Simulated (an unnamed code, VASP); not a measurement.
# Te (Tellurium): VASP beside the unnamed code

Wanted: the spread between two codes on one cell, functional and k mesh. The cell is taken from a series of runs on this material, whose earlier steps may have relaxed, scaled, displaced or heated it; both programs get it as it stands.

Main program and level: unnamed code; plane waves, with VASP 6.6.1 beside it; PBEsol.

### Step 1. The structure

Symmetry: P3_121, No. 152, trigonal system. The conventional cell has a = 4.275 Å, b = 4.275 Å, c = 6.078 Å, α = 90.00°, β = 90.00°, γ = 120.00°. Nearest to Te lie 2 Te at 2.91 Å.

As a file:

```
Te
1.0
     4.27520    0.00000    0.00000
    -2.13760    3.70243    0.00000
     0.00000    0.00000    6.07814
Te
3
Direct
  0.28284 0.00000 0.33333
  0.00000 0.28284 0.66667
  0.71716 0.71716 0.00000
```

### Step 2. VASP: zone-centre phonons, PBEsol

Second derivatives magnify differences that forces hide, and they need a tight electronic threshold.

Lines of VASP's logs that name or quote its potential files are left out.

Input file INCAR:

```
SYSTEM = Te
PREC = Accurate
ENCUT = 500
EDIFF = 1E-08
NELM = 120
ISMEAR = 1
SIGMA = 0.2
LREAL = .FALSE.
ALGO = Normal
GGA = PS
NBANDS = 15
LORBIT = 11
LWAVE = .FALSE.
LCHARG = .FALSE.
ISIF = 2
IBRION = 8
LASPH = .TRUE.
GGA_COMPAT = .FALSE.
KPAR = 2
```

Input file POSCAR:

```
Te
1.0
    4.2752019532      0.0000000000      0.0000000000
   -2.1376009765      3.7024334978      0.0000000000
    0.0000000000      0.0000000000      6.0781428944
Te
3
Direct
    0.2828392738      0.9999993220      0.3333333333
    0.9999993220      0.2828392738      0.6666666667
    0.7171593702      0.7171593702      1.0000000000
```

Input file KPOINTS:

```
Automatic mesh
0
Gamma
12 12 8
0 0 0
```

Potentials, in the order of the species: Te (PBE family, release 64).

Launch:

```
mpirun -np 2 vasp_std
```

Numbers of over 12 decimals in the logs are rounded to 6 here.

The log of the run:

```text
[banner, memory and clock lines left out]
running    2 mpi-ranks, on    1 nodes
 distrk:  each k-point on    1 cores,    2 groups
 distr:  one band on    1 cores,    1 groups

 POSCAR found type information on POSCAR Te
 POSCAR found :  1 types and       3 ions
|                                                                             |
|               ----> ADVICE to this user running VASP <----                  |
|                                                                             |
|     You enforced a specific xc type in the INCAR file but a different       |
|     [... a line on the potential file left out ...]
|     I HOPE YOU KNOW WHAT YOU ARE DOING!                                     |
|                                                                             |

 LDA part: xc-table for (Slater+PW92), standard interpolation
 POSCAR, INCAR and KPOINTS ok, starting setup
 FFT: planning ... GRIDC
 FFT: planning ... GRID_SOFT
 FFT: planning ... GRID
 WAVECAR not read
 entering main loop
       N       E                     dE             d eps       ncg     rms          rms(c)
DAV:   1     0.706057308567E+02    0.70606E+02   -0.64572E+03  3930   0.937E+02
DAV:   2    -0.594722585561E+01   -0.76553E+02   -0.72794E+02  5253   0.139E+02
DAV:   3    -0.105196270540E+02   -0.45724E+01   -0.45472E+01  4756   0.384E+01
DAV:   4    -0.105963199323E+02   -0.76693E-01   -0.76678E-01  5658   0.585E+00
DAV:   5    -0.105975534949E+02   -0.12336E-02   -0.12335E-02  5100   0.660E-01    0.133E+01
DAV:   6    -0.105800692750E+02    0.17484E-01   -0.12467E-02  4903   0.672E-01    0.829E+00
DAV:   7    -0.105742884403E+02    0.57808E-02   -0.26130E-02  4560   0.960E-01    0.256E-01
DAV:   8    -0.105738534039E+02    0.43504E-03   -0.44610E-03  4483   0.384E-01    0.120E-01
DAV:   9    -0.105738682874E+02   -0.14883E-04   -0.12436E-04  5669   0.766E-02    0.761E-02
DAV:  10    -0.105738679340E+02    0.35332E-06   -0.10713E-05  5165   0.211E-02    0.773E-03
DAV:  11    -0.105738667165E+02    0.12175E-05   -0.30481E-06  4952   0.103E-02    0.296E-03
DAV:  12    -0.105738668151E+02   -0.98592E-07   -0.26637E-07  5295   0.312E-03    0.145E-03
DAV:  13    -0.105738667923E+02    0.22821E-07   -0.35545E-08  4882   0.121E-03    0.563E-04
DAV:  14    -0.105738667956E+02   -0.33194E-08   -0.25902E-09  2903   0.310E-04
   1 F= -.10573867E+02 E0= -.10574944E+02  d E =0.323273E-02
 Linear response reoptimize wavefunctions to high precision
DAV:   1    -0.105738667987E+02   -0.31412E-08   -0.11057E-09  4212   0.201E-04
DAV:   2    -0.105738667988E+02   -0.63665E-11   -0.12795E-10  2658   0.771E-05
 Linear response DOF=           3
 Linear response progress:
  Degree of freedom:   1/  3
       N       E                     dE             d eps       ncg     rms          rms(c)
 HAMIL_LR internal error: the vector H(1)-e(1) S(1) |phi(0)> is not orthogonal t
 o |phi(0)>         138           4 -1.472107038073996E-004
 HAMIL_LR internal error: the vector H(1)-e(1) S(1) |phi(0)> is not orthogonal t
 o |phi(0)>         138          10 -2.406572996272449E-004
 HAMIL_LR internal error: the vector H(1)-e(1) S(1) |phi(0)> is not orthogonal t
 o |phi(0)>         140          10 -1.831293083628810E-004
 HAMIL_LR internal error: the vector H(1)-e(1) S(1) |phi(0)> is not orthogonal t
 o |phi(0)>         142          10 -1.344452016213277E-004
 HAMIL_LR internal error: the vector H(1)-e(1) S(1) |phi(0)> is not orthogonal t
 o |phi(0)>         144          10 -1.102373826250003E-004
 HAMIL_LR internal error: the vector H(1)-e(1) S(1) |phi(0)> is not orthogonal t
 o |phi(0)>         156           5 -1.006060169864570E-004
 HAMIL_LR internal error: the vector H(1)-e(1) S(1) |phi(0)> is not orthogonal t
 o |phi(0)>         156          11 -1.681546510868331E-004
 HAMIL_LR internal error: the vector H(1)-e(1) S(1) |phi(0)> is not orthogonal t
 o |phi(0)>         158           4 -1.155429182194481E-004
 HAMIL_LR internal error: the vector H(1)-e(1) S(1) |phi(0)> is not orthogonal t
 o |phi(0)>         158          10 -1.710893316687195E-004
 HAMIL_LR internal error: the vector H(1)-e(1) S(1) |phi(0)> is not orthogonal t
 o |phi(0)>         170          10 -1.360826376922177E-004
 HAMIL_LR internal error: the vector H(1)-e(1) S(1) |phi(0)> is not orthogonal t
 o |phi(0)>         174          10 -1.041419799485560E-004
 HAMIL_LR internal error: the vector H(1)-e(1) S(1) |phi(0)> is not orthogonal t
 o |phi(0)>         188          10 -1.044287258681435E-004
 HAMIL_LR internal error: the vector H(1)-e(1) S(1) |phi(0)> is not orthogonal t
 o |phi(0)>         196          10 -1.061063549501473E-004
 HAMIL_LR internal error: the vector H(1)-e(1) S(1) |phi(0)> is not orthogonal t
 o |phi(0)>         200          11 -1.242191833737694E-004
 HAMIL_LR internal error: the vector H(1)-e(1) S(1) |phi(0)> is not orthogonal t
[...]
HAMIL_LR internal error: the vector H(1)-e(1) S(1) |phi(0)> is not orthogonal t
 o |phi(0)>         290          11 -1.221649179839173E-004
 HAMIL_LR internal error: the vector H(1)-e(1) S(1) |phi(0)> is not orthogonal t
 o |phi(0)>         301          12 -1.065513916501282E-004
 HAMIL_LR internal error: the vector H(1)-e(1) S(1) |phi(0)> is not orthogonal t
 o |phi(0)>         298          12 -1.310475212935661E-004
[...]
HAMIL_LR internal error: the vector H(1)-e(1) S(1) |phi(0)> is not orthogonal t
 o |phi(0)>         379           9  1.208733759435979E-004
 HAMIL_LR internal error: the vector H(1)-e(1) S(1) |phi(0)> is not orthogonal t
 o |phi(0)>         381          12 -1.147056390074438E-004
 HAMIL_LR internal error: the vector H(1)-e(1) S(1) |phi(0)> is not orthogonal t
 o |phi(0)>         380           9  1.013384592745662E-004
 HAMIL_LR internal error: the vector H(1)-e(1) S(1) |phi(0)> is not orthogonal t
 o |phi(0)>         382          10 -1.154203973483779E-004
 HAMIL_LR internal error: the vector H(1)-e(1) S(1) |phi(0)> is not orthogonal t
 o |phi(0)>         384          12  1.059067754798975E-004
 HAMIL_LR internal error: the vector H(1)-e(1) S(1) |phi(0)> is not orthogonal t
 o |phi(0)>         389           9  1.224234401960844E-004
 HAMIL_LR internal error: the vector H(1)-e(1) S(1) |phi(0)> is not orthogonal t
 o |phi(0)>         391          12 -1.246053935625331E-004
 HAMIL_LR internal error: the vector H(1)-e(1) S(1) |phi(0)> is not orthogonal t
 o |phi(0)>         393          10 -1.020832674160938E-004
 HAMIL_LR internal error: the vector H(1)-e(1) S(1) |phi(0)> is not orthogonal t
 o |phi(0)>         393          11  1.044134940753144E-004
 HAMIL_LR internal error: the vector H(1)-e(1) S(1) |phi(0)> is not orthogonal t
 o |phi(0)>         394          11 -1.292752132164912E-004
 HAMIL_LR internal error: the vector H(1)-e(1) S(1) |phi(0)> is not orthogonal t
 o |phi(0)>         397           9  1.007755798620317E-004
 HAMIL_LR internal error: the vector H(1)-e(1) S(1) |phi(0)> is not orthogonal t
 o |phi(0)>         396           9  1.158526015068865E-004
 HAMIL_LR internal error: the vector H(1)-e(1) S(1) |phi(0)> is not orthogonal t
 o |phi(0)>         401          12 -1.161319051873576E-004
 HAMIL_LR internal error: the vector H(1)-e(1) S(1) |phi(0)> is not orthogonal t
 o |phi(0)>         403          11 -1.061314933678498E-004
 HAMIL_LR internal error: the vector H(1)-e(1) S(1) |phi(0)> is not orthogonal t
 o |phi(0)>         414          12 -1.029628693360479E-004
 HAMIL_LR internal error: the vector H(1)-e(1) S(1) |phi(0)> is not orthogonal t
 o |phi(0)>         418          12 -1.134352313818419E-004
 HAMIL_LR internal error: the vector H(1)-e(1) S(1) |phi(0)> is not orthogonal t
 o |phi(0)>         426          10 -1.113091029579627E-004
 HAMIL_LR internal error: the vector H(1)-e(1) S(1) |phi(0)> is not orthogonal t
 o |phi(0)>         441          11 -1.014428504142397E-004
 HAMIL_LR internal error: the vector H(1)-e(1) S(1) |phi(0)> is not orthogonal t
 o |phi(0)>         443           9  1.390681396031780E-004
 HAMIL_LR internal error: the vector H(1)-e(1) S(1) |phi(0)> is not orthogonal t
 o |phi(0)>         449          12 -1.090199445709407E-004
 HAMIL_LR internal error: the vector H(1)-e(1) S(1) |phi(0)> is not orthogonal t
 o |phi(0)>         436          12 -1.128417212324165E-004
 HAMIL_LR internal error: the vector H(1)-e(1) S(1) |phi(0)> is not orthogonal t
 o |phi(0)>         459          12 -1.167113287220481E-004
 HAMIL_LR internal error: the vector H(1)-e(1) S(1) |phi(0)> is not orthogonal t
 o |phi(0)>         440          11 -1.093605331171600E-004
 HAMIL_LR internal error: the vector H(1)-e(1) S(1) |phi(0)> is not orthogonal t
 o |phi(0)>         452          12  1.003856373198060E-004
 HAMIL_LR internal error: the vector H(1)-e(1) S(1) |phi(0)> is not orthogonal t
 o |phi(0)>         473           8  1.009161850870632E-004
 HAMIL_LR internal error: the vector H(1)-e(1) S(1) |phi(0)> is not orthogonal t
 o |phi(0)>         481          11 -1.075300882074502E-004
 HAMIL_LR internal error: the vector H(1)-e(1) S(1) |phi(0)> is not orthogonal t
 o |phi(0)>         464          11 -1.053996741740212E-004
 HAMIL_LR internal error: the vector H(1)-e(1) S(1) |phi(0)> is not orthogonal t
 o |phi(0)>         474          11 -1.004753332156313E-004
 HAMIL_LR internal error: the vector H(1)-e(1) S(1) |phi(0)> is not orthogonal t
 o |phi(0)>         484          12 -1.093595466747383E-004
 HAMIL_LR internal error: the vector H(1)-e(1) S(1) |phi(0)> is not orthogonal t
 o |phi(0)>         507          11 -1.164312070042733E-004
 HAMIL_LR internal error: the vector H(1)-e(1) S(1) |phi(0)> is not orthogonal t
 o |phi(0)>         494          12 -1.185985886006068E-004
 HAMIL_LR internal error: the vector H(1)-e(1) S(1) |phi(0)> is not orthogonal t
 o |phi(0)>         549          11 -1.118830594710940E-004
 HAMIL_LR internal error: the vector H(1)-e(1) S(1) |phi(0)> is not orthogonal t
 o |phi(0)>         551          10  1.033541405888686E-004
 HAMIL_LR internal error: the vector H(1)-e(1) S(1) |phi(0)> is not orthogonal t
 o |phi(0)>         551          12 -1.000887905673155E-004
 HAMIL_LR internal error: the vector H(1)-e(1) S(1) |phi(0)> is not orthogonal t
 o |phi(0)>         559          10 -1.258756485079601E-004
 HAMIL_LR internal error: the vector H(1)-e(1) S(1) |phi(0)> is not orthogonal t
 o |phi(0)>         563          12 -1.187274059726569E-004
 HAMIL_LR internal error: the vector H(1)-e(1) S(1) |phi(0)> is not orthogonal t
 o |phi(0)>         514          12 -1.211289578428075E-004
 HAMIL_LR internal error: the vector H(1)-e(1) S(1) |phi(0)> is not orthogonal t
 o |phi(0)>         571          10 -1.084264622738043E-004
 HAMIL_LR internal error: the vector H(1)-e(1) S(1) |phi(0)> is not orthogonal t
 o |phi(0)>         522           9  1.179907805434702E-004
 HAMIL_LR internal error: the vector H(1)-e(1) S(1) |phi(0)> is not orthogonal t
 o |phi(0)>         544          12 -1.058095397175455E-004
 HAMIL_LR internal error: the vector H(1)-e(1) S(1) |phi(0)> is not orthogonal t
 o |phi(0)>         546          12 -1.082445800888643E-004
 HAMIL_LR internal error: the vector H(1)-e(1) S(1) |phi(0)> is not orthogonal t
 o |phi(0)>         554          10 -1.100651491568842E-004
 HAMIL_LR internal error: the vector H(1)-e(1) S(1) |phi(0)> is not orthogonal t
 o |phi(0)>         566          11 -1.165835545258315E-004
 HAMIL_LR internal error: the vector H(1)-e(1) S(1) |phi(0)> is not orthogonal t
 o |phi(0)>         568          10  1.063715539928775E-004
 HAMIL_LR internal error: the vector H(1)-e(1) S(1) |phi(0)> is not orthogonal t
 o |phi(0)>         568          12 -1.082743484587703E-004
RMM:  25    -0.550089821669E-01    0.48474E-09    0.10997E-06 34725   0.567E-05    0.436E-07
 first order change of Fermi-energy  -0.29233E-04
 force on displaced ion       1 direction 3 :  -0.001  -0.456  -4.629
 Linear response finished
```

Hardware: 2 MPI ranks of Intel Xeon Platinum 8375C at 2.90GHz (Ice Lake), shared host.

OUTCAR, selected parts (step 2):

```text
ion  position               nearest neighbor table
   1  0.283  1.000  0.333-   3 2.91   2 2.91   3 3.36   3 3.36   2 3.36   2 3.36
   2  1.000  0.283  0.667-   3 2.91   1 2.91   3 3.36   3 3.36   1 3.36   1 3.36
   3  0.717  0.717  0.000-   2 2.91   1 2.91   2 3.36   1 3.36   1 3.36   2 3.36

  LATTYP: Found a hexagonal cell.
 ALAT       =     4.2752019532
 C/A-ratio  =     1.4217206487

 Subroutine GETGRP returns: Found  6 space group operations
 (whereof  2 operations were pure point group operations)

The static configuration has the point symmetry C_2 .
 The point group associated with its full space group is D_3 .

 Found    131 irreducible k-points:

   k-points           NKPTS =    131   k-points in BZ     NKDIM =    131   number of bands    NBANDS=     15

   dimension x,y,z NGX =    32 NGY =   32 NGZ =   48
   dimension x,y,z NGXF=    64 NGYF=   64 NGZF=   96

   ENCUT  =  500.0 eV  36.75 Ry    6.06 a.u.   7.79  7.79 11.08*2*pi/ulx,y,z

   NELECT =      18.0000    total number of electrons

 k-points in reciprocal lattice and weights: Automatic mesh
   0.00000000  0.00000000  0.00000000       0.001
   0.08333333  0.00000000  0.00000000       0.005
   0.16666667  0.00000000  0.00000000       0.005
   0.25000000  0.00000000  0.00000000       0.005
   0.33333333  0.00000000  0.00000000       0.005
   0.41666667  0.00000000  0.00000000       0.005
   0.50000000  0.00000000  0.00000000       0.003
   0.08333333  0.08333333  0.00000000       0.005
   0.16666667  0.08333333  0.00000000       0.010
[...]
0.33333333  0.25000000  0.50000000       0.010
   0.33333333  0.33333333  0.50000000       0.002

 average (electrostatic) potential at core
       1 -88.2802       2 -88.2802       3 -88.2802

  Total        0.0184866      0.0184866     -0.6670203      0.0000000     -0.0000000      0.0000000
  in kB        0.3078601      0.3078601    -11.1079728      0.0000000     -0.0000000      0.0000000
  external PRESSURE =      -3.4974176 kB  Pullay stress =       0.0000000 kB

  energy-cutoff  :      500.00
  volume of cell :       96.21
      direct lattice vectors                 reciprocal lattice vectors
     4.275201953  0.000000000  0.000000000     0.233907079  0.135046315  0.000000000
    -2.137600976  3.702433498  0.000000000     0.000000000  0.270092630  0.000000000
     0.000000000  0.000000000  6.078142894     0.000000000  0.000000000  0.164523937

 POSITION                                       TOTAL-FORCE (eV/Angst)
 -----------------------------------------------------------------------------------
     -0.92840      3.70243      2.02605         0.015373      0.000000     -0.000000
      3.67060      1.04719      4.05210        -0.007687      0.013314      0.000000
      1.53300      2.65523      0.00000        -0.007687     -0.013314     -0.000000
 -----------------------------------------------------------------------------------
    total drift:                                0.001388      0.002403      0.000000

 Eigenvectors and eigenvalues of the dynamical matrix
 ----------------------------------------------------

   1 f  =    3.706791 THz    23.290456 2PiTHz  123.645247 cm-1    15.330050 meV
             X         Y         Z           dx          dy          dz
     -0.928405  3.702431  2.026048     0.057392   -0.121217   -0.717800
      3.670602  1.047194  4.052095    -0.133675    0.010930    0.653158
      1.533001  2.655235  0.000000     0.076301    0.110325    0.064642

   2 f  =    3.706791 THz    23.290456 2PiTHz  123.645247 cm-1    15.330050 meV
             X         Y         Z           dx          dy          dz
     -0.928405  3.702431  2.026048     0.121242    0.057380    0.339780
      3.670602  1.047194  4.052095    -0.010905   -0.133687    0.451743
      1.533001  2.655235  0.000000    -0.110300    0.076289   -0.791523

   3 f  =    2.917287 THz    18.329857 2PiTHz   97.310233 cm-1    12.064926 meV
             X         Y         Z           dx          dy          dz
     -0.928405  3.702431  2.026048    -0.577350   -0.000000    0.000000
      3.670602  1.047194  4.052095     0.288675   -0.500000   -0.000000
      1.533001  2.655235  0.000000     0.288675    0.500000   -0.000000

   4 f  =    2.583867 THz    16.234912 2PiTHz   86.188510 cm-1    10.686009 meV
             X         Y         Z           dx          dy          dz
     -0.928405  3.702431  2.026048    -0.000000   -0.577350    0.000159
      3.670602  1.047194  4.052095     0.500000    0.288675    0.000159
      1.533001  2.655235  0.000000    -0.500000    0.288675    0.000159

   5 f  =    2.354883 THz    14.796164 2PiTHz   78.550430 cm-1     9.739008 meV
             X         Y         Z           dx          dy          dz
     -0.928405  3.702431  2.026048    -0.265156    0.494989   -0.167209
      3.670602  1.047194  4.052095     0.561253   -0.017924    0.161165
      1.533001  2.655235  0.000000    -0.296147   -0.477159    0.006044

   6 f  =    2.354883 THz    14.796164 2PiTHz   78.550430 cm-1     9.739008 meV
             X         Y         Z           dx          dy          dz
     -0.928405  3.702431  2.026048    -0.495051   -0.265122    0.089559
      3.670602  1.047194  4.052095     0.017862    0.561286    0.100027
      1.533001  2.655235  0.000000     0.477096   -0.296114   -0.189586

   7 f/i=    0.000170 THz     0.001069 2PiTHz    0.005673 cm-1     0.000703 meV
             X         Y         Z           dx          dy          dz
     -0.928405  3.702431  2.026048    -0.256429   -0.517305   -0.000007
      3.670602  1.047194  4.052095    -0.256483   -0.517268    0.000006
      1.533001  2.655235  0.000000    -0.256425   -0.517239    0.000000

   8 f/i=    0.000170 THz     0.001069 2PiTHz    0.005673 cm-1     0.000703 meV
             X         Y         Z           dx          dy          dz
     -0.928405  3.702431  2.026048    -0.517237    0.256462    0.000003
      3.670602  1.047194  4.052095    -0.517273    0.256408    0.000004
      1.533001  2.655235  0.000000    -0.517302    0.256467   -0.000007

   9 f/i=    0.000713 THz     0.004482 2PiTHz    0.023794 cm-1     0.002950 meV
             X         Y         Z           dx          dy          dz
     -0.928405  3.702431  2.026048    -0.000000    0.000159    0.577350
      3.670602  1.047194  4.052095    -0.000138   -0.000080    0.577350
      1.533001  2.655235  0.000000     0.000138   -0.000080    0.577350

 ELASTIC MODULI CONTR FROM IONIC RELAXATION (kBar)
 Direction    XX          YY          ZZ          XY          YZ          ZX
 --------------------------------------------------------------------------------
 XX        -189.8520    -58.3995   -166.4888     -0.0000    -98.1415     -0.0000
 YY         -58.3995   -189.8520   -166.4888     -0.0000     98.1415      0.0000
 ZZ        -166.4888   -166.4888   -223.3101     -0.0000     -0.0000     -0.0000
 XY          -0.0000     -0.0000     -0.0000    -66.0595      0.0000    -95.7160
 YZ         -98.1415     98.1415     -0.0000      0.0000   -165.0254     -0.0000
 ZX          -0.0000      0.0000     -0.0000    -95.7160     -0.0000   -157.8823
 --------------------------------------------------------------------------------
```

Energies printed during the response cycles are not total energies of the cell. The PAW data sets were made with PBE, which is usual practice but a small mismatch for other functionals.

(Part 1 of 2 ends here.)

[Lines on the potential files, build, host, timing and source positions are cut from VASP's logs without a mark.]

[Logs are printed without paths, hosts, clocks, repeated set-up lines and the standing remarks that a program may print on its own settings, such as how far it seeks lower states.]

[Hosts, paths, dates, database ids (printed as entryN), source tags and the programs' standing remarks are cut or masked in the printed files.]

[VASP runs that did not converge can be left out without a line of their own.]
